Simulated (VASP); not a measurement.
# DySb (Fm-3m) in VASP: notebook, part 3 of 3

VASP 6.6.1. Earlier steps stand in the parts before.

**23. Equation of state, PBE, collinear spin, ferromagnetic start, 29.99 Å³/atom**

Input file INCAR:

```
SYSTEM = DySb
ADDGRID = .FALSE. ; ALGO = Normal
EDIFF = 1E-6 ; ENCUT = 400
GGA = PE ; ISIF = 2
ISMEAR = 1 ; ISPIN = 2
LASPH = .TRUE. ; LCHARG = .FALSE.
LMAXMIX = 6 ; LORBIT = 11
LREAL = .FALSE. ; LWAVE = .FALSE.
MAGMOM = 5 0 ; NELM = 100
PREC = Accurate ; SIGMA = 0.15
```

Input file KPOINTS:

```
k-points
0
G
  12 12 12
  0 0 0
```

Input file POSCAR:

```
DySb
1.0
    0.0000000000      3.1069623772      3.1069623772
    3.1069623772      0.0000000000      3.1069623772
    3.1069623772      3.1069623772      0.0000000000
Dy Sb
1 1
Direct
    0.0000000000      0.0000000000      0.0000000000
    0.5000000000      0.5000000000      0.5000000000
```

Launch:

```
> cat potpaw_PBE.64/Dy_3/POTCAR potpaw_PBE.64/Sb/POTCAR > POTCAR
> mpirun -np 1 vasp_std > vasp.out
```

It took 100 s on 1 thread of Intel Xeon Platinum 8559C (Emerald Rapids), shared host; peak memory 0.23 GiB.

The run converged, but some of its settings lie outside the range that counts as converged, so its numbers aren't taken as properties of the crystal.

What came out:

* Free energy: -10.9411 eV
* Pressure: -0.5 GPa
* Band gap on the k mesh: none (metal or under the smearing width)
* Net moment: 0.00 μB per cell
* Valence electrons inside the program's atomic spheres: Dy 7.84; Sb 2.57

Caveat: the magnetic or orbital state may not be the lowest; spin-orbit coupling is left out, which moves the levels of the heavy elements; the 4f electrons are frozen in the core as for a trivalent ion, so they carry no moment and show no levels.

**24. Equation of state, PBE, collinear spin, ferromagnetic start, 28.25 Å³/atom**

INCAR: that of step 23 with these lines changed.

```diff
@@ -2,3 +2,3 @@
 ADDGRID = .FALSE. ; ALGO = Normal
-EDIFF = 1E-6 ; ENCUT = 400
+EDIFF = 1E-6 ; ENCUT = 300
 GGA = PE ; ISIF = 2
```

Input file KPOINTS:

```
k-points
0
G
  14 14 14
  0 0 0
```

Input file POSCAR:

```
DySb
1.0
    0.0000000000      3.0454221176      3.0454221176
    3.0454221176      0.0000000000      3.0454221176
    3.0454221176      3.0454221176      0.0000000000
Dy Sb
1 1
Direct
    0.0000000000      0.0000000000      0.0000000000
    0.5000000000      0.5000000000      0.5000000000
```

Potentials or basis: VASP PAW PBE potentials, release 64 (Dy_3, Sb), 4f in core.

Launch:

```
> cat potpaw_PBE.64/Dy_3/POTCAR potpaw_PBE.64/Sb/POTCAR > POTCAR
> mpirun -np 1 vasp_std > vasp.out
```

Run time: 54 s. Hardware: 1 thread of Intel Xeon Platinum 8559C (Emerald Rapids), shared host; peak memory 0.19 GiB.

These settings aren't checked as converged: the numbers below hold their error.

Results:

```
Free energy                                           : -10.9078 eV
Pressure                                              : 3.5 GPa
Band gap on the k mesh                                : none (metal or under the smearing width)
Net moment                                            : 0.00 μB per cell
Valence electrons inside the program's atomic spheres : Dy 8.00; Sb 2.60
```

Caveat: the magnetic or orbital state may not be the lowest; spin-orbit coupling is left out, which moves the levels of the heavy elements; the 4f electrons are frozen in the core as for a trivalent ion, so they carry no moment and show no levels.

**25. Equation of state, PBE, collinear spin, ferromagnetic start, 29.99 Å³/atom**

INCAR is that of step 24.

KPOINTS is that of step 24.

Input file POSCAR:

```
DySb
1.0
    0.0000000000      3.1069623772      3.1069623772
    3.1069623772      0.0000000000      3.1069623772
    3.1069623772      3.1069623772      0.0000000000
Dy Sb
1 1
Direct
    0.0000000000      0.0000000000      0.0000000000
    0.5000000000      0.5000000000      0.5000000000
```

Launch:

```
> cat potpaw_PBE.64/Dy_3/POTCAR potpaw_PBE.64/Sb/POTCAR > POTCAR
> mpirun -np 1 vasp_std > vasp.out
```

It took 60 s on 1 thread of Intel Xeon Platinum 8559C (Emerald Rapids), shared host; peak memory 0.2 GiB.

The run converged, but some of its settings lie outside the range that counts as converged, so its numbers aren't taken as properties of the crystal.

Results:

```yaml
Free_energy: -10.9393 eV
Pressure: -0.5 GPa
Band_gap_on_the_k_mesh: none (metal or under the smearing width)
Net_moment: 0.00 μB per cell
Valence_electrons_inside_the_program's_atomic_spheres: Dy 7.84; Sb 2.57
```

Caveat: the magnetic or orbital state may not be the lowest; spin-orbit coupling is left out, which moves the levels of the heavy elements; the 4f electrons are frozen in the core as for a trivalent ion, so they carry no moment and show no levels.

**26. Equation of state, PBE, collinear spin, ferromagnetic start, 28.25 Å³/atom**

INCAR: that of step 25 with these lines changed.

```diff
@@ -2,3 +2,3 @@
 ADDGRID = .FALSE. ; ALGO = Normal
-EDIFF = 1E-6 ; ENCUT = 300
+EDIFF = 1E-6 ; ENCUT = 250
 GGA = PE ; ISIF = 2
```

Input file KPOINTS:

```
k-points
0
G
  16 16 16
  0 0 0
```

Input file POSCAR:

```
DySb
1.0
    0.0000000000      3.0454221176      3.0454221176
    3.0454221176      0.0000000000      3.0454221176
    3.0454221176      3.0454221176      0.0000000000
Dy Sb
1 1
Direct
    0.0000000000      0.0000000000      0.0000000000
    0.5000000000      0.5000000000      0.5000000000
```

Launch:

```
> cat potpaw_PBE.64/Dy_3/POTCAR potpaw_PBE.64/Sb/POTCAR > POTCAR
> mpirun -np 1 vasp_std > vasp.out
```

Wall time 58 s (1 thread of Intel Xeon Platinum 8559C (Emerald Rapids), shared host); peak memory 0.19 GiB.

The run converged, but some of its settings lie outside the range that counts as converged, so its numbers aren't taken as properties of the crystal.

What came out:

| Item | Value |
| --- | --- |
| Free energy | -10.9060 eV |
| Pressure | 3.5 GPa |
| Band gap on the k mesh | none (metal or under the smearing width) |
| Net moment | 0.00 μB per cell |
| Valence electrons inside the program's atomic spheres | Dy 7.99; Sb 2.60 |

Caveat: the magnetic or orbital state may not be the lowest; spin-orbit coupling is left out, which moves the levels of the heavy elements; the 4f electrons are frozen in the core as for a trivalent ion, so they carry no moment and show no levels.

**27. Equation of state, PBE, collinear spin, ferromagnetic start, 29.99 Å³/atom**

INCAR is that of step 26.

KPOINTS is that of step 26.

Input file POSCAR:

```
DySb
1.0
    0.0000000000      3.1069623772      3.1069623772
    3.1069623772      0.0000000000      3.1069623772
    3.1069623772      3.1069623772      0.0000000000
Dy Sb
1 1
Direct
    0.0000000000      0.0000000000      0.0000000000
    0.5000000000      0.5000000000      0.5000000000
```

Potentials or basis: VASP PAW PBE potentials, release 64 (Dy_3, Sb), 4f in core.

Launch:

```
> cat potpaw_PBE.64/Dy_3/POTCAR potpaw_PBE.64/Sb/POTCAR > POTCAR
> mpirun -np 1 vasp_std > vasp.out
```

It took 58 s on 1 thread of Intel Xeon Platinum 8559C (Emerald Rapids), shared host; peak memory 0.19 GiB.

The run converged, but some of its settings lie outside the range that counts as converged, so its numbers aren't taken as properties of the crystal.

Results:

* Free energy: -10.9379 eV
* Pressure: -0.5 GPa
* Band gap on the k mesh: none (metal or under the smearing width)
* Net moment: 0.00 μB per cell
* Valence electrons inside the program's atomic spheres: Dy 7.84; Sb 2.57

Caveat: the magnetic or orbital state may not be the lowest; spin-orbit coupling is left out, which moves the levels of the heavy elements; the 4f electrons are frozen in the core as for a trivalent ion, so they carry no moment and show no levels.

**28. Equation of state, PBE, collinear spin, ferromagnetic start, 28.25 Å³/atom**

INCAR: that of step 27 with these lines changed.

```diff
@@ -2,3 +2,3 @@
 ADDGRID = .FALSE. ; ALGO = Normal
-EDIFF = 1E-6 ; ENCUT = 250
+EDIFF = 1E-6 ; ENCUT = 450
 GGA = PE ; ISIF = 2
```

Input file KPOINTS:

```
k-points
0
G
  12 12 12
  0 0 0
```

Input file POSCAR:

```
DySb
1.0
    0.0000000000      3.0454221176      3.0454221176
    3.0454221176      0.0000000000      3.0454221176
    3.0454221176      3.0454221176      0.0000000000
Dy Sb
1 1
Direct
    0.0000000000      0.0000000000      0.0000000000
    0.5000000000      0.5000000000      0.5000000000
```

Launch:

```
> cat potpaw_PBE.64/Dy_3/POTCAR potpaw_PBE.64/Sb/POTCAR > POTCAR
> mpirun -np 1 vasp_std > vasp.out
```

Wall time 56 s (1 thread of Intel Xeon Platinum 8559C (Emerald Rapids), shared host); peak memory 0.24 GiB.

The run converged, but some of its settings lie outside the range that counts as converged, so its numbers aren't taken as properties of the crystal.

What came out:

```yaml
Free_energy: -10.9099 eV
Pressure: 3.5 GPa
Band_gap_on_the_k_mesh: none (metal or under the smearing width)
Net_moment: 0.00 μB per cell
Valence_electrons_inside_the_program's_atomic_spheres: Dy 7.99; Sb 2.60
```

Caveat: the magnetic or orbital state may not be the lowest; spin-orbit coupling is left out, which moves the levels of the heavy elements; the 4f electrons are frozen in the core as for a trivalent ion, so they carry no moment and show no levels.

**29. Equation of state, PBE, collinear spin, ferromagnetic start, 29.99 Å³/atom**

INCAR is that of step 28.

KPOINTS is that of step 28.

Input file POSCAR:

```
DySb
1.0
    0.0000000000      3.1069623772      3.1069623772
    3.1069623772      0.0000000000      3.1069623772
    3.1069623772      3.1069623772      0.0000000000
Dy Sb
1 1
Direct
    0.0000000000      0.0000000000      0.0000000000
    0.5000000000      0.5000000000      0.5000000000
```

Launch:

```
> cat potpaw_PBE.64/Dy_3/POTCAR potpaw_PBE.64/Sb/POTCAR > POTCAR
> mpirun -np 1 vasp_std > vasp.out
```

It took 66 s on 1 thread of Intel Xeon Platinum 8559C (Emerald Rapids), shared host; peak memory 0.24 GiB.

The run converged, but some of its settings lie outside the range that counts as converged, so its numbers aren't taken as properties of the crystal.

Results:

```yaml
Free_energy: -10.9414 eV
Pressure: -0.5 GPa
Band_gap_on_the_k_mesh: none (metal or under the smearing width)
Net_moment: 0.00 μB per cell
Valence_electrons_inside_the_program's_atomic_spheres: Dy 7.84; Sb 2.57
```

Caveat: the magnetic or orbital state may not be the lowest; spin-orbit coupling is left out, which moves the levels of the heavy elements; the 4f electrons are frozen in the core as for a trivalent ion, so they carry no moment and show no levels.

**30. Single point, PBEsol+U, collinear spin, antiferromagnetic start**

Input file INCAR:

```
  PREC = Accurate
  ENCUT = 520
  EDIFF = 1E-6
  ISMEAR = -1
  SIGMA = 0.05
  LREAL = F
  LASPH = T
  NELM = 120
  ALGO = Normal
  ISIF = 2
  LWAVE = F
  LCHARG = T
  ISPIN = 2
  MAGMOM = 5 -5 0 0
  LORBIT = 11
  LMAXMIX = 6
  LDAU = T
  LDAUTYPE = 2
  LDAUL = 3 -1
  LDAUU = 7 0
  LDAUJ = 0 0
  LDAUPRINT = 1
  GGA = PS
  LELF = T
  LVHAR = T
```

Input file KPOINTS:

```
regular mesh
0
Gamma
  8 8 8
```

Input file POSCAR:

```
DySb
1.0
    0.0000000000      3.0765000000      3.0765000000
    3.0765000000      0.0000000000      3.0765000000
    6.1530000000      6.1530000000      0.0000000000
Dy Sb
2 2
Direct
    0.0000000000      0.0000000000      0.0000000000
    0.0000000000      0.0000000000      0.5000000000
    0.5000000000      0.5000000000      0.2500000000
    0.5000000000      0.5000000000      0.7500000000
```

Potentials or basis: VASP PAW PBE potentials, release 64 (Dy_3, Sb), 4f in core.

Launch:

```
> cat potpaw_PBE.64/Dy_3/POTCAR potpaw_PBE.64/Sb/POTCAR > POTCAR
> mpirun -np 1 vasp_std > vasp.out
```

OUTCAR:

```text
PREC = Accurate
   ENCUT = 520
   EDIFF = 1E-6
   ISMEAR = -1
   LREAL = F
   LASPH = T
   NELM = 120
   ISIF = 2
   ISPIN = 2
   LORBIT = 11
   GGA = PS

 ion  position               nearest neighbor table
   1  0.000  0.000  0.000-   4 3.08   3 3.08   4 3.08   3 3.08   4 3.08   3 3.08
   2  0.000  0.000  0.500-   3 3.08   3 3.08   4 3.08   3 3.08   4 3.08   4 3.08
   3  0.500  0.500  0.250-   1 3.08   1 3.08   2 3.08   1 3.08   2 3.08   2 3.08
   4  0.500  0.500  0.750-   2 3.08   1 3.08   2 3.08   1 3.08   2 3.08   1 3.08

  LATTYP: Found a trigonal (rhomboedric) cell.
 ALAT       =     7.5358551937
 COS(alpha) =     0.8333333333
[... 1351 lines left out ...]
     0.000000000  3.076500000  3.076500000    -0.162522347  0.162522347  0.162522347
     3.076500000  0.000000000  3.076500000     0.162522347 -0.162522347  0.162522347
     6.153000000  6.153000000  0.000000000     0.081261173  0.081261173 -0.081261173

 POSITION                                       TOTAL-FORCE (eV/Angst)
 -----------------------------------------------------------------------------------
      0.00000      0.00000      0.00000         0.000000      0.000000      0.000000
      3.07650      3.07650      0.00000         0.000000      0.000000      0.000000
      3.07650      3.07650      3.07650        -0.000000     -0.000000     -0.000000
      6.15300      6.15300      3.07650        -0.000000     -0.000000      0.000000
 -----------------------------------------------------------------------------------
    total drift:                                0.000000     -0.000000     -0.000000

  FREE ENERGIE OF THE ION-ELECTRON SYSTEM (eV)
  ---------------------------------------------------
  free  energy   TOTEN  =       -23.6763593785 eV

  energy  without entropy=      -23.6703996061  energy(sigma->0) =      -23.67337949

 total charge

# of ion       s       p       d       tot
------------------------------------------
    1        0.283   6.508   1.125   7.915
    2        0.283   6.508   1.125   7.915
    3        1.118   1.447   0.014   2.579
    4        1.118   1.447   0.014   2.579
--------------------------------------------------
tot          2.802  15.909   2.278  20.989

 magnetization (x)

# of ion       s       p       d       tot
------------------------------------------
    1        0.000   0.000   0.000   0.000
    2       -0.000  -0.000  -0.000  -0.000
    3        0.000   0.000   0.000   0.000
    4        0.000   0.000   0.000   0.000
--------------------------------------------------
tot          0.000   0.000   0.000   0.000
```

OSZICAR:

```text
N       E                     dE             d eps       ncg     rms          rms(c)
DAV:   1     0.139018627813E+03    0.13902E+03   -0.11994E+04  4824   0.133E+03
DAV:   2    -0.346136136082E+01   -0.14248E+03   -0.13950E+03  5070   0.365E+02
DAV:   3    -0.183917948087E+02   -0.14930E+02   -0.14256E+02  6658   0.696E+01
DAV:   4    -0.187982160563E+02   -0.40642E+00   -0.40381E+00  6456   0.122E+01
DAV:   5    -0.188055698559E+02   -0.73538E-02   -0.73405E-02  7742   0.188E+00    0.369E+01
DAV:   6    -0.218113144762E+02   -0.30057E+01   -0.32164E+00  6552   0.119E+01    0.195E+01
DAV:   7    -0.235207004193E+02   -0.17094E+01   -0.45279E+00  6832   0.918E+00    0.121E+01
DAV:   8    -0.236938420135E+02   -0.17314E+00   -0.82481E-01  5482   0.419E+00    0.594E+00
DAV:   9    -0.236609063350E+02    0.32936E-01   -0.93640E-02  7168   0.156E+00    0.831E-01
DAV:  10    -0.236723888813E+02   -0.11483E-01   -0.39063E-02  5256   0.939E-01    0.429E-01
DAV:  11    -0.236756809623E+02   -0.32921E-02   -0.80153E-03  6892   0.420E-01    0.177E-01
DAV:  12    -0.236762640107E+02   -0.58305E-03   -0.10873E-03  6892   0.160E-01    0.682E-02
DAV:  13    -0.236763560805E+02   -0.92070E-04   -0.30223E-04  6770   0.803E-02    0.277E-02
DAV:  14    -0.236763582707E+02   -0.21903E-05   -0.34006E-05  6818   0.324E-02    0.110E-02
DAV:  15    -0.236763593349E+02   -0.10641E-05   -0.73039E-06  5306   0.126E-02    0.684E-03
DAV:  16    -0.236763593785E+02   -0.43641E-07   -0.56063E-07  3548   0.542E-03
   1 F= -.23676359E+02 E0= -.23673379E+02  d E =-.595977E-02  mag=     0.0000
```

It took 2.3 min on 1 thread of Intel Xeon 6975P-C (Granite Rapids), shared host; peak memory 0.45 GiB.

What came out:

- Free energy: -23.6764 eV
- Pressure: -1.5 GPa
- Band gap on the k mesh: none (metal or under the smearing width)
- Net moment: 0.00 μB per cell
- Valence electrons inside the program's atomic spheres: Dy 7.92; Sb 2.58

Eigenvalues of the final occupation matrices:
```tsv
site	spin	trace	eigenvalues
site 1 f	1	0.00	0.00 0.00 0.00 0.00 0.00 0.00 0.00
site 1 f	2	0.00	0.00 0.00 0.00 0.00 0.00 0.00 0.00
site 2 f	1	0.00	0.00 0.00 0.00 0.00 0.00 0.00 0.00
site 2 f	2	0.00	0.00 0.00 0.00 0.00 0.00 0.00 0.00
```

Caveat: the magnetic or orbital state may not be the lowest; U is put on an f shell that these potentials keep in the core, so it has next to no effect; the PAW data sets were made with another functional, which shifts forces and pressure a little; spin-orbit coupling is left out, which moves the levels of the heavy elements; the 4f electrons are frozen in the core as for a trivalent ion, so they carry no moment and show no levels.
